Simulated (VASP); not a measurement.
# K2Pt (Fm-3m) in VASP: single point with r2SCAN

Aim: the single point of K2Pt with r2SCAN.

All numbers are computed with VASP 6.6.1; they aren't measurements. Logs are shortened: lines on timing, memory, paths and dates and some standing lists are left out, and cuts for length are marked.

## 1. The cell of the first run

The structure is cubic, space group Fm-3m (No. 225). Conventional cell: a = 7.548 Å, b = 7.548 Å, c = 7.548 Å, α = 90.00°, β = 90.00°, γ = 90.00°. K (site symmetry -43m) has 4 Pt at 3.27 Å and 6 K at 3.77 Å within 4.3 Å. Pt (site symmetry m-3m) has 8 K at 3.27 Å within 4.3 Å.

## 2. Single point, r2SCAN

Contents of POSCAR:

```
K2Pt
1.0
    0.0000000000      3.7738914299      3.7738914299
    3.7738914299      0.0000000000      3.7738914299
    3.7738914299      3.7738914299      0.0000000000
K Pt
2 1
Direct
    0.7500000000      0.7500000000      0.7500000000
    0.2500000000      0.2500000000      0.2500000000
    0.0000000000      0.0000000000      0.0000000000
```

Contents of INCAR.step1:

```
SYSTEM = K2Pt
ALGO = Normal
EDIFF = 1E-5
ENCUT = 550
GGA = PE
GGA_COMPAT = .False.
ISMEAR = -1
LASPH = .True.
LCHARG = .False.
LREAL = .False.
LWAVE = .True.
NBANDS = 21
NELM = 120
PREC = Accurate
SIGMA = 0.1
```

Contents of INCAR.step2:

```
SYSTEM = K2Pt
ALGO = Normal
EDIFF = 1E-6
ENCUT = 550
GGA_COMPAT = .False.
ISIF = 2
ISMEAR = -1
ISTART = 1
LASPH = .True.
LCHARG = .False.
LMIXTAU = .True.
LREAL = .False.
LWAVE = .False.
METAGGA = R2SCAN
NBANDS = 21
NELM = 120
PREC = Accurate
SIGMA = 0.1
```

Contents of KPOINTS:

```
k-points
0
Gamma
  5 5 5
  0 0 0
```

Potentials or basis: VASP PAW PBE potentials, release 64 (K_sv, Pt).

Started as:

```bash
> cat potpaw_PBE.64/K_sv/POTCAR potpaw_PBE.64/Pt/POTCAR > POTCAR
> cp INCAR.step1 INCAR
> mpirun -np 1 vasp_std > vasp.out
> cp INCAR.step2 INCAR
> mpirun -np 1 vasp_std > vasp.out
```

OUTCAR:

```text
SYSTEM = K2Pt
   EDIFF = 1E-6
   ENCUT = 550
   ISIF = 2
   ISMEAR = -1
   ISTART = 1
   LASPH = .True.
   LREAL = .False.
   METAGGA = R2SCAN
   NELM = 120
   PREC = Accurate

 ion  position               nearest neighbor table
   1  0.750  0.750  0.750-   3 3.27   3 3.27   3 3.27   3 3.27   2 3.77   2 3.77   2 3.77   2 3.77
                             2 3.77   2 3.77
   2  0.250  0.250  0.250-   3 3.27   3 3.27   3 3.27   3 3.27   1 3.77   1 3.77   1 3.77   1 3.77
                             1 3.77   1 3.77
   3  0.000  0.000  0.000-   1 3.27   1 3.27   1 3.27   1 3.27   2 3.27   2 3.27   2 3.27   2 3.27

  LATTYP: Found a face centered cubic cell.
 ALAT       =     7.5477828598

  Lattice vectors:

 A1 = (   0.0000000000,   3.7738914299,   3.7738914299)
 A2 = (   3.7738914299,   0.0000000000,   3.7738914299)
 A3 = (   3.7738914299,   3.7738914299,   0.0000000000)

Analysis of symmetry for initial positions (statically):
=====================================================================
 Subroutine PRICEL returns:
 Original cell was already a primitive cell.

 Routine SETGRP: Setting up the symmetry group for a
 face centered cubic supercell.

 Subroutine GETGRP returns: Found 48 space group operations
 (whereof 48 operations were pure point group operations)
 out of a pool of 48 trial point group operations.

The static configuration has the point symmetry O_h .

Analysis of symmetry for dynamics (positions and initial velocities):
=====================================================================
 Subroutine PRICEL returns:
 Original cell was already a primitive cell.

 Routine SETGRP: Setting up the symmetry group for a
 face centered cubic supercell.

 Subroutine GETGRP returns: Found 48 space group operations
 (whereof 48 operations were pure point group operations)
 out of a pool of 48 trial point group operations.

The dynamic configuration has the point symmetry O_h .

 Subroutine INISYM returns: Found 48 space group operations
 (whereof 48 operations are pure point group operations),
 and found     1 'primitive' translations

----------------------------------------------------------------------------------------

                                     Primitive cell

  volume of cell :     107.4975

  direct lattice vectors                    reciprocal lattice vectors
     0.000000000  3.773891430  3.773891430    -0.132489238  0.132489238  0.132489238
     3.773891430  0.000000000  3.773891430     0.132489238 -0.132489238  0.132489238
     3.773891430  3.773891430  0.000000000     0.132489238  0.132489238 -0.132489238

  length of vectors
     5.337088443  5.337088443  5.337088443     0.229478092  0.229478092  0.229478092

  position of ions in fractional coordinates (direct lattice)
     0.750000000  0.750000000  0.750000000
     0.250000000  0.250000000  0.250000000
     0.000000000  0.000000000  0.000000000

  ion indices of the primitive-cell ions
   primitive index   ion index
                 1           1
                 2           2
                 3           3

----------------------------------------------------------------------------------------

 KPOINTS: k-points

Automatic generation of k-mesh.
 Grid dimensions read from file:
 generate k-points for:    5    5    5

 Generating k-lattice:

  Cartesian coordinates                     Fractional coordinates (reciprocal lattice)
    -0.026497848  0.026497848  0.026497848     0.200000000  0.000000000  0.000000000
     0.026497848 -0.026497848  0.026497848     0.000000000  0.200000000  0.000000000
     0.026497848  0.026497848 -0.026497848     0.000000000  0.000000000  0.200000000

  Length of vectors
     0.045895618  0.045895618  0.045895618

  Shift w.r.t. Gamma in fractional coordinates (k-lattice)
     0.000000000  0.000000000  0.000000000

 Subroutine IBZKPT returns following result:
 ===========================================

 Found     10 irreducible k-points:

 Following reciprocal coordinates:
            Coordinates               Weight
  0.000000  0.000000  0.000000      1.000000
  0.200000  0.000000  0.000000      8.000000
  0.400000  0.000000  0.000000      8.000000
  0.200000  0.200000  0.000000      6.000000
  0.400000  0.200000  0.000000     24.000000
 -0.400000  0.200000  0.000000     24.000000
 -0.200000  0.200000  0.000000     12.000000
  0.400000  0.400000  0.000000      6.000000
 -0.400000  0.400000  0.000000     12.000000
 -0.400000  0.400000  0.200000     24.000000
   k-points           NKPTS =     10   k-points in BZ     NKDIM =     10   number of bands    NBANDS=     21
   number of dos      NEDOS =    301   number of ions     NIONS =      3
   total plane-waves  NPLWV =  74088
   dimension x,y,z NGX =    42 NGY =   42 NGZ =   42
   dimension x,y,z NGXF=    84 NGYF=   84 NGZF=   84
   ions per type =               2   1
   NGX,Y,Z   is equivalent  to a cutoff of  13.08, 13.08, 13.08 a.u.
   NGXF,Y,Z  is equivalent  to a cutoff of  26.17, 26.17, 26.17 a.u.
 SYSTEM =  K2Pt
   PREC   = accura    normal or accurate (medium, high low for compatibility)
   ISTART =      1    job   : 0-new  1-cont  2-samecut
   ICHARG =      0    charge: 1-file 2-atom 10-const
   ISPIN  =      1    spin polarized calculation?
   LNONCOLLINEAR =      F non collinear calculations
   LSORBIT =      F    spin-orbit coupling
   LASPH  =      T    aspherical Exc in radial PAW
   ENCUT  =  550.0 eV  40.42 Ry    6.36 a.u.  10.21 10.21 10.21*2*pi/ulx,y,z
   NELM   =    120;   NELMIN=  2; NELMDL=  0     # of ELM steps
   EDIFF  = 0.1E-05   stopping-criterion for ELM
   LREAL  =      F    real-space projection
   EDIFFG = 0.1E-04   stopping-criterion for IOM
   NSW    =      0    number of steps for IOM
   IBRION =     -1    ionic relax: 0-MD 1-quasi-New 2-CG
   NFREE  =      0    steps in history (QN), initial steepest desc. (CG)
   ISIF   =      2    stress and relaxation
   ISYM   =      2    0-nonsym 1-usesym 2-fastsym
   POTIM  = 0.5000    time-step for ionic-motion
   TEBEG  =    0.0;   TEEND  =   0.0 temperature during run
   PSTRESS=    0.0 pullay stress
   NELECT =      28.0000    total number of electrons
   NUPDOWN=      -1.0000    fix difference up-down
   EMIN   =  10.00;   EMAX   =-10.00  energy-range for DOS
   EFERMI =   0.00;   METHOD = LEGACY
   ISMEAR =    -1;   SIGMA  =   0.10  broadening in eV -4-tet -1-fermi 0-gaus
   EFERMI_NEDOS =   21; number of points for ismear=-14 and -15
   IALGO  =     38    algorithm
   IMIX   =      4    mixing-type and parameters
     AMIX     =   0.40;   BMIX     =  1.00
     AMIX_MAG =   1.60;   BMIX_MAG =  1.00
  volume/ion in A,a.u.               =      35.83       241.81
  Fermi-wavevector in a.u.,A,eV,Ry     =   1.045510  1.975727 14.872402  1.093091
  Thomas-Fermi vector in A             =   2.180309
   LORBIT       =      0    0 simple, 1 ext, 2 COOP (PROOUT), +10 PAW based schemes
   METAGGA = R2SCAN    functional components
   LHFCALC =     F    Hartree Fock is set to
   AEXX    =    0.0000 exact exchange contribution
   IVDW    =     0    specifies the selected vdW correction
   LEPSILON=     F    determine dielectric tensor
   LRPA    =     F    only Hartree local field effects (RPA)
 non-spin polarized calculation
  energy-cutoff  :      550.00
  volume of cell :      107.50
 maximum number of plane-waves:      3170
 NGX is ok and might be reduce to    42
   NGX = 21   NGY = 21   NGZ = 21

 number of electron      28.0000002 magnetization

 Free energy of the ion-electron system (eV)
  ---------------------------------------------------
  ext. energy  EPLUGINS =         0.00000000
  ---------------------------------------------------
  free energy    TOTEN  =       -63.61633493 eV

  energy without entropy =      -63.61607112  energy(sigma->0) =      -63.61620302

 E-fermi :   1.2827     XC(G=0):  -8.0221

 val. band max:        0.2449015549   @ k =   0.4000   0.4000   0.0000
 cond. band min:       2.0068947815   @ k =   0.4000   0.0000   0.0000
 fundamental gap:      1.7619932266
 Fermi energy:         1.2827298091

 k-point     1 :       0.0000    0.0000    0.0000
  band No.  band energies     occupation
      1     -30.8930      2.00000
      2     -30.8284      2.00000
      3     -13.7244      2.00000
      4     -13.7244      2.00000
      5     -13.7244      2.00000
      6     -13.5084      2.00000
[... 13 lines left out ...]
     20       6.6089      0.00000
     21       9.9002      0.00000

 k-point     2 :       0.2000    0.0000    0.0000
  band No.  band energies     occupation
      1     -30.8866      2.00000
      2     -30.8344      2.00000
      3     -13.7077      2.00000
      4     -13.7051      2.00000
      5     -13.7051      2.00000
      6     -13.5416      2.00000
[... 13 lines left out ...]
     20       7.3484      0.00000
     21       8.4136      0.00000

 k-point     3 :       0.4000    0.0000    0.0000
  band No.  band energies     occupation
      1     -30.8700      2.00000
      2     -30.8502      2.00000
      3     -13.6677      2.00000
      4     -13.6535      2.00000
      5     -13.6535      2.00000
      6     -13.6078      2.00000
[... 13 lines left out ...]
     20       6.9480      0.00000
     21       7.6624      0.00000

 k-point     4 :       0.2000    0.2000    0.0000
  band No.  band energies     occupation
      1     -30.8852      2.00000
      2     -30.8357      2.00000
      3     -13.7359      2.00000
      4     -13.7359      2.00000
      5     -13.6334      2.00000
      6     -13.6195      2.00000
[... 13 lines left out ...]
     20       7.9829      0.00000
     21       8.2136      0.00000

 k-point     5 :       0.4000    0.2000    0.0000
  band No.  band energies     occupation
      1     -30.8740      2.00000
      2     -30.8461      2.00000
      3     -13.7292      2.00000
      4     -13.7232      2.00000
      5     -13.7063      2.00000
      6     -13.5564      2.00000
[... 13 lines left out ...]
     20       7.5507      0.00000
     21       7.9936      0.00000

 k-point     6 :      -0.4000    0.2000    0.0000
  band No.  band energies     occupation
      1     -30.8620      2.00000
      2     -30.8579      2.00000
      3     -13.7552      2.00000
      4     -13.6880      2.00000
      5     -13.6703      2.00000
      6     -13.5764      2.00000
[... 13 lines left out ...]
     20       7.4325      0.00000
     21       7.4578      0.00000

 k-point     7 :      -0.2000    0.2000    0.0000
  band No.  band energies     occupation
      1     -30.8775      2.00000
      2     -30.8429      2.00000
      3     -13.7511      2.00000
      4     -13.6461      2.00000
      5     -13.6429      2.00000
      6     -13.6165      2.00000
[... 13 lines left out ...]
     20       7.6213      0.00000
     21       8.1714      0.00000

 k-point     8 :       0.4000    0.4000    0.0000
  band No.  band energies     occupation
      1     -30.8724      2.00000
      2     -30.8473      2.00000
      3     -13.7925      2.00000
      4     -13.7543      2.00000
      5     -13.7543      2.00000
      6     -13.4879      2.00000
[... 13 lines left out ...]
     20       6.8203      0.00000
     21       7.9443      0.00000

 k-point     9 :      -0.4000    0.4000    0.0000
  band No.  band energies     occupation
      1     -30.8662      2.00000
      2     -30.8533      2.00000
      3     -13.8101      2.00000
      4     -13.7411      2.00000
      5     -13.7343      2.00000
      6     -13.5102      2.00000
[... 13 lines left out ...]
     20       7.0565      0.00000
     21       7.5212      0.00000

 k-point    10 :      -0.4000    0.4000    0.2000
  band No.  band energies     occupation
      1     -30.8651      2.00000
      2     -30.8545      2.00000
      3     -13.7815      2.00000
      4     -13.7659      2.00000
      5     -13.6625      2.00000
      6     -13.5850      2.00000
[... 13 lines left out ...]
     20       7.1611      0.00000
     21       7.4120      0.00000

------------------------ aborting loop because EDIFF is reached ----------------------------------------

  FORCE on cell =-STRESS in cart. coord.  units (eV):
  Direction    XX          YY          ZZ          XY          YZ          ZX
  --------------------------------------------------------------------------------------
  -------------------------------------------------------------------------------------
  Total        0.0388286      0.0388286      0.0388286      0.0000000      0.0000000     -0.0000000
  in kB        0.5787137      0.5787137      0.5787137      0.0000000      0.0000000     -0.0000000
  external PRESSURE =       0.5787137 kB  Pullay stress =       0.0000000 kB

 VOLUME and BASIS-vectors are now :
 -----------------------------------------------------------------------------
  energy-cutoff  :      550.00
  volume of cell :      107.50
      direct lattice vectors                 reciprocal lattice vectors
     0.000000000  3.773891430  3.773891430    -0.132489238  0.132489238  0.132489238
     3.773891430  0.000000000  3.773891430     0.132489238 -0.132489238  0.132489238
     3.773891430  3.773891430  0.000000000     0.132489238  0.132489238 -0.132489238

 POSITION                                       TOTAL-FORCE (eV/Angst)
 -----------------------------------------------------------------------------------
      5.66084      5.66084      5.66084        -0.000000     -0.000000     -0.000000
      1.88695      1.88695      1.88695         0.000000      0.000000      0.000000
      0.00000      0.00000      0.00000        -0.000000      0.000000      0.000000
 -----------------------------------------------------------------------------------
    total drift:                               -0.000000     -0.000000     -0.000000

  FREE ENERGIE OF THE ION-ELECTRON SYSTEM (eV)
  ---------------------------------------------------
  free  energy   TOTEN  =       -63.6163349258 eV

  energy  without entropy=      -63.6160711227  energy(sigma->0) =      -63.61620302
```

Run time: 2.5 min. Hardware: 1 thread of Intel Xeon 8481C, shared host; peak memory 0.28 GiB.

What came out:

| Item | Value |
| --- | --- |
| Free energy | -63.6163 eV |
| Pressure | 0.1 GPa |
| Band gap on the k mesh | 1.76 eV (least direct gap 1.80 eV) |

Caveat: the PAW data sets were made with another functional, which shifts forces and pressure a little; spin-orbit coupling is left out, which moves the levels of the heavy elements; an odd mesh through Γ misses points on the zone boundary, where band edges can lie.
